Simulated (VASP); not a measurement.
# Ta3Ru (P4/mmm) in VASP: further runs

Ta3Ru is run at these levels: PBE; tasks: relaxation of cell and atoms.

All numbers are computed with VASP 6.6.1; they aren't measurements. Logs are shortened: lines on timing, memory, paths and dates and some standing lists are left out, and cuts for length are marked.

### Step 1. The cell of the first run

It takes space group P4/mmm (No. 123, tetragonal). The conventional cell has a = 4.583 Å, b = 4.583 Å, c = 3.228 Å, α = 90.00°, β = 90.00°, γ = 90.00°. Within 3.7 Å of Ta (site symmetry 4/mmm) lie 10 Ta at 2.80 to 3.23 Å and 4 Ru at 3.24 Å. Ta (site symmetry mmm) has 10 Ta at 2.80 to 3.24 Å and 4 Ru at 2.80 Å within 3.7 Å. Ru (site symmetry 4/mmm) has 12 Ta at 2.80 to 3.24 Å and 2 Ru at 3.23 Å within 3.7 Å.

### Step 2. Relaxation of cell and atoms, PBE

Input file INCAR:

```
  PREC = Accurate
  ENCUT = 500
  EDIFF = 1E-7
  ISMEAR = -1
  SIGMA = 0.15
  LREAL = False
  LASPH = True
  NELM = 120
  ALGO = Normal
  ISIF = 3
  LWAVE = False
  LCHARG = False
  GGA = PE
  IBRION = 2
  NSW = 80
  EDIFFG = -0.001
  GGA_COMPAT = False
  NELMIN = 4
```

Input file KPOINTS:

```
regular mesh
0
Gamma
  10 10 14
```

Input file POSCAR:

```
Ta3Ru
1.0
    4.5826127576      0.0000000000      0.0000000000
    0.0000000000      4.5826127576      0.0000000000
    0.0000000000      0.0000000000      3.2277457482
Ta Ru
3 1
Direct
    0.5000000000      0.5000000000      0.0000000000
    0.5000000000      0.0000000000      0.5000000000
    0.0000000000      0.5000000000      0.5000000000
    0.0000000000      0.0000000000      0.0000000000
```

Potentials or basis: VASP PAW PBE potentials, release 64 (Ta_pv, Ru_pv).

On the command line:

```sh
$ cat potpaw_PBE.64/Ta_pv/POTCAR potpaw_PBE.64/Ru_pv/POTCAR > POTCAR
$ mpirun -np 1 vasp_std > vasp.out
```

OUTCAR:

```text
PREC = Accurate
   ENCUT = 500
   EDIFF = 1E-7
   ISMEAR = -1
   LREAL = False
   LASPH = True
   NELM = 120
   ISIF = 3
   GGA = PE
   IBRION = 2
   NSW = 80
   EDIFFG = -0.001
   NELMIN = 4

 ion  position               nearest neighbor table
   1  0.500  0.500  0.000-   2 2.80   3 2.80   2 2.80   3 2.80   2 2.80   2 2.80   3 2.80   3 2.80
                             4 3.24   4 3.24   4 3.24   4 3.24
   2  0.500  0.000  0.500-   1 2.80   4 2.80   1 2.80   4 2.80   1 2.80   1 2.80   4 2.80   4 2.80
                             3 3.24   3 3.24   3 3.24   3 3.24
   3  0.000  0.500  0.500-   1 2.80   4 2.80   1 2.80   4 2.80   4 2.80   4 2.80   1 2.80   1 2.80
                             2 3.24   2 3.24   2 3.24   2 3.24
   4  0.000  0.000  0.000-   2 2.80   3 2.80   2 2.80   3 2.80   3 2.80   3 2.80   2 2.80   2 2.80
                             1 3.24   1 3.24   1 3.24   1 3.24

  LATTYP: Found a simple tetragonal cell.
 ALAT       =     4.5826127576
 C/A-ratio  =     0.7043461708

  Lattice vectors:

 A1 = (   4.5826127576,   0.0000000000,   0.0000000000)
 A2 = (   0.0000000000,   4.5826127576,   0.0000000000)
 A3 = (   0.0000000000,   0.0000000000,   3.2277457482)

Analysis of symmetry for initial positions (statically):
=====================================================================
 Subroutine PRICEL returns:
 Original cell was already a primitive cell.

 Routine SETGRP: Setting up the symmetry group for a
 simple tetragonal supercell.

 Subroutine GETGRP returns: Found 16 space group operations
 (whereof 16 operations were pure point group operations)
 out of a pool of 16 trial point group operations.

The static configuration has the point symmetry D_4h.

Analysis of symmetry for dynamics (positions and initial velocities):
=====================================================================
 Subroutine PRICEL returns:
 Original cell was already a primitive cell.

 Routine SETGRP: Setting up the symmetry group for a
 simple tetragonal supercell.

 Subroutine GETGRP returns: Found 16 space group operations
 (whereof 16 operations were pure point group operations)
 out of a pool of 16 trial point group operations.

The dynamic configuration has the point symmetry D_4h.

 Subroutine INISYM returns: Found 16 space group operations
 (whereof 16 operations are pure point group operations),
[... 99 lines left out ...]
   NELM   =    120;   NELMIN=  4; NELMDL= -5     # of ELM steps
   EDIFF  = 0.1E-06   stopping-criterion for ELM
   LREAL  =      F    real-space projection
   EDIFFG = -.1E-02   stopping-criterion for IOM
   NSW    =     80    number of steps for IOM
   IBRION =      2    ionic relax: 0-MD 1-quasi-New 2-CG
   NFREE  =      1    steps in history (QN), initial steepest desc. (CG)
   ISIF   =      3    stress and relaxation
   ISYM   =      2    0-nonsym 1-usesym 2-fastsym
   POTIM  = 0.5000    time-step for ionic-motion
   TEBEG  =    0.0;   TEEND  =   0.0 temperature during run
   PSTRESS=    0.0 pullay stress
   NELECT =      47.0000    total number of electrons
   NUPDOWN=      -1.0000    fix difference up-down
   EMIN   =  10.00;   EMAX   =-10.00  energy-range for DOS
   EFERMI =   0.00;   METHOD = LEGACY
   ISMEAR =    -1;   SIGMA  =   0.15  broadening in eV -4-tet -1-fermi 0-gaus
   EFERMI_NEDOS =   21; number of points for ismear=-14 and -15
   IALGO  =     38    algorithm
   IMIX   =      4    mixing-type and parameters
     AMIX     =   0.40;   BMIX     =  1.00
     AMIX_MAG =   1.60;   BMIX_MAG =  1.00
  volume/ion in A,a.u.               =      16.95       114.36
  Fermi-wavevector in a.u.,A,eV,Ry     =   1.448991  2.738195 28.566436  2.099574
  Thomas-Fermi vector in A             =   2.566768
   LORBIT       =      0    0 simple, 1 ext, 2 COOP (PROOUT), +10 PAW based schemes
   GGA     = PE    functional components
   LHFCALC =     F    Hartree Fock is set to
   AEXX    =    0.0000 exact exchange contribution
   IVDW    =     0    specifies the selected vdW correction
   LEPSILON=     F    determine dielectric tensor
   LRPA    =     F    only Hartree local field effects (RPA)
 conjugate gradient relaxation of ions
 non-spin polarized calculation
  energy-cutoff  :      500.00
  volume of cell :       67.78
 maximum number of plane-waves:      1744
 NGX is ok and might be reduce to    36
   NGX = 17   NGY = 17   NGZ = 11

--------------------------------------- Ionic step        1  -------------------------------------------

 number of electron      47.0000009 magnetization

 Free energy of the ion-electron system (eV)
  ---------------------------------------------------
  ext. energy  EPLUGINS =         0.00000000
  ---------------------------------------------------
  free energy    TOTEN  =       -45.72924087 eV

  energy without entropy =      -45.54989205  energy(sigma->0) =      -45.63956646

------------------------ aborting loop because EDIFF is reached ----------------------------------------

  FORCE on cell =-STRESS in cart. coord.  units (eV):
  Direction    XX          YY          ZZ          XY          YZ          ZX
  --------------------------------------------------------------------------------------
  -------------------------------------------------------------------------------------
  Total        0.1589895      0.1589895      0.0915847      0.0000000      0.0000000      0.0000000
  in kB        3.7579713      3.7579713      2.1647513      0.0000000      0.0000000      0.0000000
  external PRESSURE =       3.2268979 kB  Pullay stress =       0.0000000 kB
[... 253 lines left out ...]
--------------------------------------- Ionic step        8  -------------------------------------------

 number of electron      47.0000010 magnetization

 Free energy of the ion-electron system (eV)
  ---------------------------------------------------
  ext. energy  EPLUGINS =         0.00000000
  ---------------------------------------------------
  free energy    TOTEN  =       -45.72935441 eV

  energy without entropy =      -45.54954929  energy(sigma->0) =      -45.63945185

 E-fermi :   7.1919     XC(G=0): -12.9010

 val. band max:        7.1885197399   @ k =   0.4000   0.3000   0.5000
 cond. band min:       7.1919395585   @ k =   0.5000   0.1000   0.0714
 fundamental gap:      0.0034198187
 Fermi energy:         7.1918583682

 k-point     1 :       0.0000    0.0000    0.0000
  band No.  band energies     occupation
      1     -35.6274      2.00000
      2     -35.5995      2.00000
      3     -35.5995      2.00000
      4     -27.3990      2.00000
      5     -27.3990      2.00000
      6     -27.0284      2.00000
[... 733 lines left out ...]
     27       9.4821      0.00000
     28      10.2487      0.00000

 [... further k-points ...]
[... 5 lines left out ...]
  --------------------------------------------------------------------------------------
  -------------------------------------------------------------------------------------
  Total       -0.0028792     -0.0028792     -0.0011772      0.0000000      0.0000000      0.0000000
  in kB       -0.0679550     -0.0679550     -0.0277834      0.0000000      0.0000000      0.0000000
  external PRESSURE =      -0.0545645 kB  Pullay stress =       0.0000000 kB
[... 19 lines left out ...]
  FREE ENERGIE OF THE ION-ELECTRON SYSTEM (eV)
  ---------------------------------------------------
  free  energy   TOTEN  =       -45.7293544136 eV

  energy  without entropy=      -45.5495492936  energy(sigma->0) =      -45.63945185

 reached required accuracy - stopping structural energy minimisation
```

OSZICAR:

```text
N       E                     dE             d eps       ncg     rms          rms(c)
DAV:   1     0.477643024136E+03    0.47764E+03   -0.26119E+04  9408   0.170E+03
DAV:   2    -0.258008121958E+02   -0.50344E+03   -0.49238E+03 10000   0.512E+02
DAV:   3    -0.475763884666E+02   -0.21776E+02   -0.20547E+02 12408   0.905E+01
[... 62 lines left out ...]
       N       E                     dE             d eps       ncg     rms          rms(c)
DAV:   1    -0.457293547721E+02   -0.45573E-06   -0.23050E-05  9444   0.345E-02    0.375E-03
DAV:   2    -0.457293544941E+02    0.27797E-06   -0.53210E-07 11020   0.552E-03    0.210E-03
DAV:   3    -0.457293544910E+02    0.30650E-08   -0.44799E-07  9452   0.431E-03    0.198E-03
DAV:   4    -0.457293544136E+02    0.77488E-07   -0.22919E-07  7556   0.323E-03
   8 F= -.45729354E+02 E0= -.45639452E+02  d E =-.906245E-05
```

Run time: 23 min. Hardware: 1 thread of Intel Xeon 8259CL, shared host; peak memory 0.39 GiB.

Results:

```yaml
Free_energy: -45.7294 eV
Relaxed_volume: 16.97 Å³/atom
Relaxed_cell: a = 4.586 Å, b = 4.586 Å, c = 3.228 Å, α = 90.00°, β = 90.00°, γ = 90.00°
Space_group_after_relaxing_to_0.1_Å: P4/mmm (No. 123)
Energy_gained_by_relaxing: 0.0 meV/atom
Ionic_steps: 8
Pressure_after_relaxing: 0.0 GPa
Band_gap_on_the_k_mesh: zero (an odd number of electrons rules out a gap without spin polarisation)
```

The path:
| step | energy change (eV) | largest force (eV/Å) | pressure (GPa) | volume (Å³) |
| --- | --- | --- | --- | --- |
| 1 | 0.0000 | 0.0000 | 0.32 | 67.78 |
| 2 | 0.0005 | 0.0000 | -0.77 | 68.12 |
| 3 | -0.0001 | 0.0000 | -0.01 | 67.88 |
| 4 | -0.0001 | 0.0000 | -0.01 | 67.88 |
| 5 | -0.0001 | 0.0000 | -0.03 | 67.89 |
| 6 | -0.0001 | 0.0000 | -0.02 | 67.89 |
| 7 | -0.0001 | 0.0000 | -0.01 | 67.88 |
| 8 | -0.0001 | 0.0000 | -0.01 | 67.88 |

Final structure:
```
CELL_PARAMETERS angstrom
4.58611 0.00000 0.00000
0.00000 4.58611 0.00000
0.00000 0.00000 3.22757
ATOMIC_POSITIONS crystal
Ta 0.50000 0.50000 0.00000
Ta 0.50000 0.00000 0.50000
Ta 0.00000 0.50000 0.50000
Ru 0.00000 0.00000 0.00000
```

Levels at points of the mesh, in eV from the Fermi level:
| k point | band 20 | band 21 | band 22 | band 23 | band 24 | band 25 | band 26 | band 27 | band 28 |
| --- | --- | --- | --- | --- | --- | --- | --- | --- | --- |
| (0.00, 0.00, 0.00) | -0.82 | -0.41 | -0.41 | 0.87 | 0.96 | 1.23 | 1.23 | 2.89 | 3.88 |
| (0.50, 0.00, 0.00) | -2.02 | -1.54 | -0.94 | -0.52 | 0.68 | 0.83 | 1.01 | 1.58 | 1.67 |
| (0.50, 0.50, 0.00) | -1.49 | -1.49 | -1.48 | -1.48 | 0.76 | 0.79 | 0.79 | 0.94 | 1.10 |
| (0.00, 0.00, 0.50) | -1.89 | -1.84 | -1.47 | 0.01 | 0.01 | 0.55 | 0.80 | 0.80 | 1.26 |
| (0.50, 0.00, 0.50) | -2.13 | -1.82 | -1.26 | -1.13 | -0.85 | 0.51 | 1.13 | 1.74 | 3.43 |
| (0.50, 0.50, 0.50) | -2.06 | 0.14 | 0.40 | 0.90 | 1.29 | 1.29 | 1.67 | 2.77 | 2.77 |

Caveat: spin-orbit coupling is left out, which moves the levels of the heavy elements.

### Step 3. Relaxation of cell and atoms, PBE

Input file INCAR:

```
PREC = Accurate
ENCUT = 500
EDIFF = 1E-7
ISMEAR = 0
SIGMA = 0.1
LREAL = False
LASPH = True
NELM = 120
ALGO = Normal
ISIF = 3
LWAVE = False
LCHARG = False
GGA = PE
IBRION = 2
NSW = 100
EDIFFG = -0.01
GGA_COMPAT = False
NELMIN = 4
```

Input file KPOINTS:

```
Automatic mesh
0
Gamma
  10 10 14
```

Input file POSCAR:

```
Ta3Ru
1.0
    4.5864110249      0.0000000000      0.0000000000
    0.0000000000      4.5864110249      0.0000000000
    0.0000000000      0.0000000000      3.2235281833
Ta Ru
3 1
Direct
    0.5000000000      0.5000000000      0.0000000000
    0.5000000000      0.0000000000      0.5000000000
    0.0000000000      0.5000000000      0.5000000000
    0.0000000000      0.0000000000      0.0000000000
```

Potentials or basis: VASP PAW PBE potentials, release 64 (Ta_pv, Ru_pv).

On the command line:

```sh
$ cat potpaw_PBE.64/Ta_pv/POTCAR potpaw_PBE.64/Ru_pv/POTCAR > POTCAR
$ mpirun -np 1 vasp_std > vasp.out
```

Wall time 18 min (1 thread of Intel Xeon 8259CL, shared host); peak memory 0.39 GiB.

Results (log left out):

| Quantity | Value |
| --- | --- |
| Free energy | -45.6545 eV |
| Relaxed volume | 16.95 Å³/atom |
| Relaxed cell | a = 4.583 Å, b = 4.583 Å, c = 3.228 Å, α = 90.00°, β = 90.00°, γ = 90.00° |
| Space group after relaxing (to 0.1 Å) | P4/mmm (No. 123) |
| Energy gained by relaxing | 0.0 meV/atom |
| Ionic steps | 5 |
| Pressure after relaxing | 0.0 GPa |
| Band gap on the k mesh | zero (an odd number of electrons rules out a gap without spin polarisation) |

The path:
| step | energy change (eV) | largest force (eV/Å) | pressure (GPa) | volume (Å³) |
| --- | --- | --- | --- | --- |
| 1 | 0.0000 | 0.0000 | 0.04 | 67.81 |
| 2 | -0.0001 | 0.0000 | -0.12 | 67.85 |
| 3 | -0.0001 | 0.0000 | -0.09 | 67.85 |
| 4 | -0.0001 | 0.0000 | 0.18 | 67.76 |
| 5 | -0.0001 | 0.0000 | 0.01 | 67.82 |

Final structure:
```yaml
crystal:
  lattice:
    - [4.58340, 0.00000, 0.00000]
    - [0.00000, 4.58340, 0.00000]
    - [0.00000, 0.00000, 3.22819]
  atoms:
    - { symbol: Ta, position: [0.50000, 0.50000, 0.00000] }
    - { symbol: Ta, position: [0.50000, 0.00000, 0.50000] }
    - { symbol: Ta, position: [0.00000, 0.50000, 0.50000] }
    - { symbol: Ru, position: [0.00000, 0.00000, 0.00000] }
```

Levels at points of the mesh, in eV from the Fermi level:
```csv
k point,band 22,band 23,band 24,band 25,band 26,band 27
"(0.00, 0.00, 0.00)",-0.41,0.86,0.96,1.25,1.25,2.91
"(0.50, 0.00, 0.00)",-0.93,-0.52,0.69,0.83,1.01,1.59
"(0.50, 0.50, 0.00)",-1.47,-1.47,0.76,0.80,0.80,0.94
"(0.00, 0.00, 0.50)",-1.47,0.02,0.02,0.53,0.81,0.81
"(0.50, 0.00, 0.50)",-1.26,-1.12,-0.84,0.49,1.13,1.74
"(0.50, 0.50, 0.50)",0.39,0.90,1.30,1.30,1.68,2.77
```

Caveat: spin-orbit coupling is left out, which moves the levels of the heavy elements.
